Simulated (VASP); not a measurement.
A run of VASP 6.6.1 is set up as follows.

File Mg3Ti.cif:

```cif
data_Mg3Ti
_cell_length_a 3.06740400
_cell_length_b 5.04957400
_cell_length_c 5.47463700
_cell_angle_alpha 90.00000000
_cell_angle_beta 90.00000000
_cell_angle_gamma 90.00000000
_space_group_name_H-M_alt 'Pmm2'
_space_group_name_Hall 'P 2 -2'
_space_group_IT_number 25
loop_
_space_group_symop_operation_xyz
'x,y,z'
'-x,-y,z'
'-x,y,z'
'x,-y,z'
loop_
_atom_site_label
_atom_site_type_symbol
_atom_site_symmetry_multiplicity
_atom_site_Wyckoff_symbol
_atom_site_fract_x
_atom_site_fract_y
_atom_site_fract_z
_atom_site_occupancy
Ti1 Ti 1 c 0.5000000000 0.0000000000 0.1672950000 1
Mg1 Mg 1 d 0.5000000000 0.5000000000 0.8459570000 1
Mg2 Mg 1 b 0.0000000000 0.5000000000 0.3230030000 1
Mg3 Mg 1 a 0.0000000000 0.0000000000 0.6637450000 1
```

POSCAR

```
Ti Mg
 1.0000000000000000
     3.0674039999999998    0.0000000000000000    0.0000000000000000
     0.0000000000000000    5.0495739999999998    0.0000000000000000
     0.0000000000000000    0.0000000000000000    5.4746370000000004
 Ti  Mg 
   1   3
Cartesian
  1.5337019999999999  0.0000000000000000  0.9158793969150001
  1.5337019999999999  2.5247869999999999  4.6313074926090003
  0.0000000000000000  2.5247869999999999  1.7683241749110001
  0.0000000000000000  0.0000000000000000  3.6337629355650005
```

File INCAR.step1:

```
PREC = Accurate
ENCUT = 520
EDIFF = 1E-7
ISMEAR = 1
SIGMA = 0.2
LREAL = F
LASPH = T
NELM = 80
ALGO = Normal
ISIF = 2
LWAVE = T
LCHARG = T
GGA = B5
ALDAX = 1.0
AGGAX = 1.0
AGGAC = 1.0
ALDAC = 0.0
IVDW = 12
VDW_S6 = 1.0
VDW_S8 = 2.6996
VDW_A1 = 0.4298
VDW_A2 = 4.2359
```

INCAR.step2

```
PREC = Accurate
ENCUT = 520
EDIFF = 1E-7
ISMEAR = 1
SIGMA = 0.2
LREAL = F
LASPH = T
NELM = 80
ALGO = Normal
ISIF = 2
LWAVE = F
LCHARG = F
GGA = B5
ALDAX = 1.0
AGGAX = 1.0
AGGAC = 1.0
ALDAC = 0.0
IVDW = 12
VDW_S6 = 1.0
VDW_S8 = 2.6996
VDW_A1 = 0.4298
VDW_A2 = 4.2359
ISTART = 1
ICHARG = 11
ISYM = -1
NUM_WANN = 15
LSCDM = T
NBANDS = 21
CUTOFF_TYPE = erfc
CUTOFF_MU = 5.1493
CUTOFF_SIGMA = 2.0
```

Contents of KPOINTS:

```
regular mesh
0
Gamma
  9 5 5
```

The input KPOINTS_OPT:

```
path GXSYGZURTZ,YT,UX,SR
12
line-mode
reciprocal
 0.0000000000  0.0000000000  0.0000000000  G
 0.5000000000  0.0000000000  0.0000000000  X

 0.5000000000  0.0000000000  0.0000000000  X
 0.5000000000  0.5000000000  0.0000000000  S

 0.5000000000  0.5000000000  0.0000000000  S
 0.0000000000  0.5000000000  0.0000000000  Y

 0.0000000000  0.5000000000  0.0000000000  Y
 0.0000000000  0.0000000000  0.0000000000  G

 0.0000000000  0.0000000000  0.0000000000  G
 0.0000000000  0.0000000000  0.5000000000  Z

 0.0000000000  0.0000000000  0.5000000000  Z
 0.5000000000  0.0000000000  0.5000000000  U

 0.5000000000  0.0000000000  0.5000000000  U
 0.5000000000  0.5000000000  0.5000000000  R

 0.5000000000  0.5000000000  0.5000000000  R
 0.0000000000  0.5000000000  0.5000000000  T

 0.0000000000  0.5000000000  0.5000000000  T
 0.0000000000  0.0000000000  0.5000000000  Z

 0.0000000000  0.5000000000  0.0000000000  Y
 0.0000000000  0.5000000000  0.5000000000  T

 0.5000000000  0.0000000000  0.5000000000  U
 0.5000000000  0.0000000000  0.0000000000  X

 0.5000000000  0.5000000000  0.0000000000  S
 0.5000000000  0.5000000000  0.5000000000  R
```

File KPOINTS_WAN:

```
path GXSYGZURTZ,YT,UX,SR
12
line-mode
reciprocal
 0.0000000000  0.0000000000  0.0000000000  G
 0.5000000000  0.0000000000  0.0000000000  X

 0.5000000000  0.0000000000  0.0000000000  X
 0.5000000000  0.5000000000  0.0000000000  S

 0.5000000000  0.5000000000  0.0000000000  S
 0.0000000000  0.5000000000  0.0000000000  Y

 0.0000000000  0.5000000000  0.0000000000  Y
 0.0000000000  0.0000000000  0.0000000000  G

 0.0000000000  0.0000000000  0.0000000000  G
 0.0000000000  0.0000000000  0.5000000000  Z

 0.0000000000  0.0000000000  0.5000000000  Z
 0.5000000000  0.0000000000  0.5000000000  U

 0.5000000000  0.0000000000  0.5000000000  U
 0.5000000000  0.5000000000  0.5000000000  R

 0.5000000000  0.5000000000  0.5000000000  R
 0.0000000000  0.5000000000  0.5000000000  T

 0.0000000000  0.5000000000  0.5000000000  T
 0.0000000000  0.0000000000  0.5000000000  Z

 0.0000000000  0.5000000000  0.0000000000  Y
 0.0000000000  0.5000000000  0.5000000000  T

 0.5000000000  0.0000000000  0.5000000000  U
 0.5000000000  0.0000000000  0.0000000000  X

 0.5000000000  0.5000000000  0.0000000000  S
 0.5000000000  0.5000000000  0.5000000000  R
```

Potentials or basis: VASP PAW PBE potentials, release 64 (Ti_sv, Mg).

Run with:

```sh
$ ase convert -i cif -o vasp Mg3Ti.cif POSCAR
$ cat potpaw_PBE.64/Ti_sv/POTCAR potpaw_PBE.64/Mg/POTCAR > POTCAR
$ cp INCAR.step1 INCAR
$ mpirun -np 1 vasp_std > vasp.out
$ cp INCAR.step2 INCAR
$ mpirun -np 1 vasp_std > vasp.out
```

(1) Estimate the dispersion energy per atom.

(2) Estimate the band gap along the path.

## Answers

(1) -0.805 eV.

(2) none (metal or under the smearing width).

The VASP run behind this (4 atoms in its input) took 2.6 min (wall time) on one MPI rank of Intel Xeon 6975P-C (Granite Rapids). The host was shared with other jobs, which can slow a run.
